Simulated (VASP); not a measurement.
# TaCu2N2 in VASP: notebook

One slab, TaCu2N2, is run at these levels: BEEF-vdW, PBE+dDsC; tasks: relaxation of the atoms.

Everything below comes from runs of VASP 6.6.1. Logs are shortened: lines on timing, memory, paths and dates and some standing lists are left out, and cuts for length are marked.

**1. The cell of the first run**

The cell holds a slab with vacuum, 5 atoms: a = 3.136 Å, b = 3.136 Å, c = 20.813 Å, α = 90.00°, β = 90.00°, γ = 120.00°.

**2. Relaxation of the atoms, BEEF-vdW (the (0 0 1) slab of TaCuN2, cut from the database cell, not relaxed)**

INCAR

```
SYSTEM = TaCu2N2
ALGO     = Normal         ! electronic algorithm
DIPOL    = 0.5 0.5 0.500
EDIFF    = 1E-6           ! SCF threshold, eV
EDIFFG   = -0.01          ! ionic threshold
ENCUT    = 520            ! plane-wave cutoff, eV
GGA      = BF             ! functional
IBRION   = 2              ! ionic algorithm
IDIPOL   = 3            
ISIF     = 2              ! what is computed and relaxed
ISMEAR   = 0              ! smearing method
LASPH    = .TRUE.         ! aspherical terms in the spheres
LCHARG   = .FALSE.        ! write CHGCAR
LDIPOL   = .TRUE.       
LREAL    = .FALSE.        ! projectors in reciprocal space
LUSE_VDW = .TRUE.       
LWAVE    = .FALSE.        ! write WAVECAR
NELM     = 100            ! most SCF steps
NSW      = 40             ! ionic steps
PREC     = Accurate       ! precision mode
SIGMA    = 0.05           ! smearing width, eV
ZAB_VDW  = -1.8867
```

KPOINTS

```
k-points
0
G
  10 10 1
  0 0 0
```

POSCAR

```
TaCu2N2
1.0
    3.1360018766      0.0000000000      0.0000000000
   -1.5680009383      2.7158572914      0.0000000000
    0.0000000000      0.0000000000     20.8126700000
Cu N Ta
2 2 1
Selective dynamics
Direct
    0.6666666667      0.3333333333      0.3603574169  F F F
    0.3333333333      0.6666666667      0.6396425831  T T T
    0.6666666667      0.3333333333      0.4600622212  F F F
    0.3333333333      0.6666666667      0.5399377788  T T T
    0.0000000000      0.0000000000      0.5000000000  T T T
```

Potentials or basis: VASP PAW PBE potentials, release 64 (Cu, N, Ta_pv).

Command:

```console
$ cat potpaw_PBE.64/Cu/POTCAR potpaw_PBE.64/N/POTCAR potpaw_PBE.64/Ta_pv/POTCAR > POTCAR
$ mpirun -np 1 vasp_std > vasp.out
```

OUTCAR:

```text
SYSTEM = TaCu2N2
   EDIFF = 1E-6
   EDIFFG = -0.01
   ENCUT = 520
   GGA = BF
   IBRION = 2
   ISIF = 2
   ISMEAR = 0
   LASPH = .TRUE.
   LREAL = .FALSE.
   NELM = 100
   NSW = 40
   PREC = Accurate

 ion  position               nearest neighbor table
   1  0.667  0.333  0.360-   3 2.08
   2  0.333  0.667  0.640-   4 2.08
   3  0.667  0.333  0.460-   5 1.99   5 1.99   5 1.99   1 2.08
   4  0.333  0.667  0.540-   5 1.99   5 1.99   5 1.99   2 2.08
   5  0.000  0.000  0.500-   3 1.99   4 1.99   4 1.99   3 1.99   3 1.99   4 1.99

  LATTYP: Found a hexagonal cell.
 ALAT       =     3.1360018766
 C/A-ratio  =     6.6366892684

  Lattice vectors:

 A1 = (   3.1360018766,   0.0000000000,   0.0000000000)
 A2 = (  -1.5680009383,   2.7158572914,   0.0000000000)
 A3 = (   0.0000000000,   0.0000000000,  20.8126700000)

Analysis of symmetry for initial positions (statically):
=====================================================================
 Subroutine PRICEL returns:
 Original cell was already a primitive cell.

 Routine SETGRP: Setting up the symmetry group for a
 hexagonal supercell.

 Subroutine GETGRP returns: Found 12 space group operations
 (whereof 12 operations were pure point group operations)
 out of a pool of 24 trial point group operations.

The static configuration has the point symmetry D_3d.

Analysis of symmetry for dynamics (positions and initial velocities):
=====================================================================
 Subroutine PRICEL returns:
 Original cell was already a primitive cell.

 Routine SETGRP: Setting up the symmetry group for a
 hexagonal supercell.

 Subroutine GETGRP returns: Found 12 space group operations
 (whereof 12 operations were pure point group operations)
 out of a pool of 24 trial point group operations.

The dynamic configuration has the point symmetry D_3d.

Analysis of constrained symmetry for selective dynamics:
=====================================================================
 Subroutine PRICEL returns:
 Original cell was already a primitive cell.

 Routine SETGRP: Setting up the symmetry group for a
 hexagonal supercell.

 Subroutine GETGRP returns: Found  6 space group operations
 (whereof  6 operations were pure point group operations)
 out of a pool of 24 trial point group operations.

[... 101 lines left out ...]
   ISIF   =      2    stress and relaxation
   ISYM   =      2    0-nonsym 1-usesym 2-fastsym
   POTIM  = 0.5000    time-step for ionic-motion
   TEBEG  =    0.0;   TEEND  =   0.0 temperature during run
   PSTRESS=    0.0 pullay stress
   NELECT =      43.0000    total number of electrons
   NUPDOWN=      -1.0000    fix difference up-down
   EMIN   =  10.00;   EMAX   =-10.00  energy-range for DOS
   EFERMI =   0.00;   METHOD = LEGACY
   ISMEAR =     0;   SIGMA  =   0.05  broadening in eV -4-tet -1-fermi 0-gaus
   EFERMI_NEDOS =   21; number of points for ismear=-14 and -15
   IALGO  =     38    algorithm
   IMIX   =      4    mixing-type and parameters
     AMIX     =   0.40;   BMIX     =  1.00
     AMIX_MAG =   1.60;   BMIX_MAG =  1.00
  volume/ion in A,a.u.               =      35.45       239.24
  Fermi-wavevector in a.u.,A,eV,Ry     =   1.021004  1.929417 14.183372  1.042448
  Thomas-Fermi vector in A             =   2.154604
   LORBIT       =      0    0 simple, 1 ext, 2 COOP (PROOUT), +10 PAW based schemes
   GGA     = BF    functional components
   LHFCALC =     F    Hartree Fock is set to
   AEXX    =    0.0000 exact exchange contribution
   IVDW_NL    =     1    kernel type
   BPARAM     = 6.3000
   IVDW    =     0    specifies the selected vdW correction
   LEPSILON=     F    determine dielectric tensor
   LRPA    =     F    only Hartree local field effects (RPA)
 conjugate gradient relaxation of ions
 non-spin polarized calculation
 Gauss-broadening in eV      SIGMA  =   0.05
  energy-cutoff  :      520.00
  volume of cell :      177.26
 maximum number of plane-waves:      4802
 NGX is ok and might be reduce to    24
   NGX = 11   NGY = 11   NGZ = 77

--------------------------------------- Ionic step        1  -------------------------------------------

 number of electron      42.9999971 magnetization

 Free energy of the ion-electron system (eV)
  ---------------------------------------------------
  ext. energy  EPLUGINS =         0.00000000
  ---------------------------------------------------
  free energy    TOTEN  =       -22.40011826 eV

  energy without entropy =      -22.39708563  energy(sigma->0) =      -22.39860194

------------------------ aborting loop because EDIFF is reached ----------------------------------------

 vacuum level on the upper side and lower side of the slab       (xc-potential included)         0.014         0.014

  FORCE on cell =-STRESS in cart. coord.  units (eV):
  Direction    XX          YY          ZZ          XY          YZ          ZX
  --------------------------------------------------------------------------------------
  -------------------------------------------------------------------------------------
  Total        7.5429276      7.5429276      6.5387460      0.0000000     -0.0000000      0.0000000
  in kB       68.1772477     68.1772477     59.1008861      0.0000000     -0.0000000      0.0000000
  external PRESSURE =      65.1517938 kB  Pullay stress =       0.0000000 kB
[... 106 lines left out ...]
  energy  without entropy=      -23.2880563801  energy(sigma->0) =      -23.28975204

Total vdW correction in eV:      7.4890245

 dipolmoment           0.000000      0.000000      0.004626 electrons x Angstroem

 vacuum level on the upper side and lower side of the slab       (xc-potential included)        -0.323        -0.069

[... ionic steps 4 to 10 ...]

--------------------------------------- Ionic step       11  -------------------------------------------

 number of electron      42.9999970 magnetization

------------------------ aborting loop because EDIFF is reached ----------------------------------------
[... 77 lines left out ...]
--------------------------------------- Ionic step       13  -------------------------------------------

 number of electron      42.9999971 magnetization

 dipolmoment           0.000000      0.000000     -0.011637 electrons x Angstroem

 Free energy of the ion-electron system (eV)
  ---------------------------------------------------
  ext. energy  EPLUGINS =         0.00000000
  ---------------------------------------------------
  free energy    TOTEN  =       -23.75349581 eV

  energy without entropy =      -23.75019465  energy(sigma->0) =      -23.75184523

 E-fermi :  -1.1086     XC(G=0):  -5.4345

 val. band max:       -1.1167876620   @ k =   0.1000   0.1000   0.0000
 cond. band min:      -1.1003050071   @ k =   0.2000   0.0000   0.0000
 fundamental gap:      0.0164826549
 Fermi energy:        -1.1085650611

 k-point     1 :       0.0000    0.0000    0.0000
  band No.  band energies     occupation
      1     -36.7460      2.00000
      2     -36.4807      2.00000
      3     -36.4807      2.00000
      4     -17.1561      2.00000
      5     -14.7652      2.00000
      6      -7.8082      2.00000
[... 419 lines left out ...]
  energy  without entropy=      -23.7501946533  energy(sigma->0) =      -23.75184523

Total vdW correction in eV:      7.5876960

 reached required accuracy - stopping structural energy minimisation

 vacuum level on the upper side and lower side of the slab         3.317         3.647
```

It took 50 min on 1 thread of Intel Xeon Platinum 8259CL at 2.50GHz (Skylake/Cascade Lake), shared host; peak memory 0.78 GiB.

Results:

| Quantity | Value |
| --- | --- |
| Free energy | -23.7535 eV |
| Energy gained by relaxing | 270.7 meV/atom |
| Ionic steps | 13 |
| Band gap on the k mesh | none (metal or under the smearing width) |

The path:
```tsv
step	energy change (eV)	largest force (eV/Å)	pressure (GPa)
1	0.0000	6.0462	6.52
2	-0.8716	3.4240	3.33
3	-0.8913	3.6687	3.45
4	-1.0922	2.8099	2.32
5	-1.2130	1.4328	0.79
6	-1.3371	0.9275	-0.95
7	-1.3489	0.7366	-1.61
8	-1.3522	0.7833	-1.74
9	-1.3533	0.7668	-1.71
10	-1.3533	0.7676	-1.71
11	-1.3533	0.7597	-1.74
12	-1.3533	0.7530	-1.74
13	-1.3534	0.7304	-1.78
```

Final structure:
```cif
data_structure
_symmetry_space_group_name_H-M 'P 1'
_symmetry_Int_Tables_number 1
_cell_length_a 3.1360
_cell_length_b 3.1360
_cell_length_c 20.8127
_cell_angle_alpha 90.000
_cell_angle_beta 90.000
_cell_angle_gamma 120.000
_cell_volume 177.26
loop_
_atom_site_label
_atom_site_type_symbol
_atom_site_fract_x
_atom_site_fract_y
_atom_site_fract_z
_atom_site_occupancy
Cu1 Cu 0.66667 0.33333 0.36036 1
Cu2 Cu 0.33333 0.66667 0.65533 1
N1 N 0.66667 0.33333 0.46006 1
N2 N 0.33333 0.66667 0.56355 1
Ta1 Ta 0.00000 0.00000 0.51075 1
```

Levels at points of the mesh, in eV from the Fermi level:
```tsv
k point	band 18	band 19	band 20	band 21	band 22	band 23	band 24	band 25
(0.00, 0.00, 0.00)	-1.60	-1.60	-1.18	-0.49	-0.49	-0.37	1.36	1.36
(0.50, 0.00, 0.00)	-1.36	-1.28	-1.13	-0.79	0.84	2.35	2.51	2.98
```

Caveat: the PAW data sets were made with another functional, which shifts forces and pressure a little; the run has no spin polarisation.

**3. Relaxation of the atoms, PBE+dDsC (the (0 0 1) slab of TaCuN2, cut from the database cell, not relaxed)**

INCAR

```
ALGO = Normal
DIPOL = 0.5 0.5 0.500
EDIFF = 1E-6
EDIFFG = -0.02
ENCUT = 520
GGA = PE
IBRION = 2
IDIPOL = 3
ISIF = 2
ISMEAR = 0
IVDW = 4
LASPH = T
LCHARG = F
LDIPOL = T
LREAL = F
LWAVE = F
NELM = 60
NSW = 60
PREC = Accurate
SIGMA = 0.05
```

KPOINTS

```
k-points
0
Gamma
  10 10 1
```

POSCAR is that of step 2.

Potentials or basis: VASP PAW PBE potentials, release 64 (Cu, N, Ta_pv).

Command:

```console
$ cat potpaw_PBE.64/Cu/POTCAR potpaw_PBE.64/N/POTCAR potpaw_PBE.64/Ta_pv/POTCAR > POTCAR
$ mpirun -np 1 vasp_std > vasp.out
```

Wall time 21 min (1 thread of Intel Xeon Platinum 8259CL at 2.50GHz (Skylake/Cascade Lake), shared host); peak memory 0.35 GiB.

Results (log left out):

```
Free energy                : -36.3891 eV
Energy gained by relaxing  : 263.5 meV/atom
Ionic steps                : 16
Band gap on the k mesh     : none (metal or under the smearing width)
Hirshfeld charges          : Cu +0.12, +0.14; N -0.50; Ta +0.74 e
Dispersion energy per atom : -0.203 eV
```

The path:
```csv
step,energy change (eV),largest force (eV/Å),pressure (GPa)
1,0.0000,6.0254,4.77
2,-0.8890,3.4730,1.75
3,-0.9114,3.7253,1.86
4,-1.0807,2.9291,0.89
5,-1.1482,2.3233,0.25
6,-1.1406,2.0103,-0.85
7,-1.1686,1.8021,-0.24
8,-1.2866,1.3085,-1.82
9,-1.3073,1.1466,-2.33
10,-1.3154,1.0104,-3.32
11,-1.3158,1.0149,-2.85
12,-1.3172,1.0387,-2.88
13,-1.3176,1.0300,-2.88
14,-1.3174,1.0261,-2.87
15,-1.3174,1.0257,-2.87
16,-1.3175,1.0221,-2.88
```

Final structure:
```
Cu N Ta
1.0
     3.13600    0.00000    0.00000
    -1.56800    2.71586    0.00000
     0.00000    0.00000   20.81267
Cu N Ta
2 2 1
Direct
  0.66667 0.33333 0.36036
  0.33333 0.66667 0.65222
  0.66667 0.33333 0.46006
  0.33333 0.66667 0.56241
  0.00000 0.00000 0.50997
```

Levels at points of the mesh, in eV from the Fermi level:
```
           k point  band 18  band 19  band 20  band 21  band 22  band 23  band 24  band 25
(0.00, 0.00, 0.00)    -1.52    -1.52    -1.16    -0.45    -0.45    -0.38     1.35     1.35
(0.50, 0.00, 0.00)    -1.26    -1.23    -1.08    -0.74     0.82     2.23     2.45     3.00
```

Caveat: the run has no spin polarisation. Spin-orbit coupling is left out, which matters for the levels of Ta.
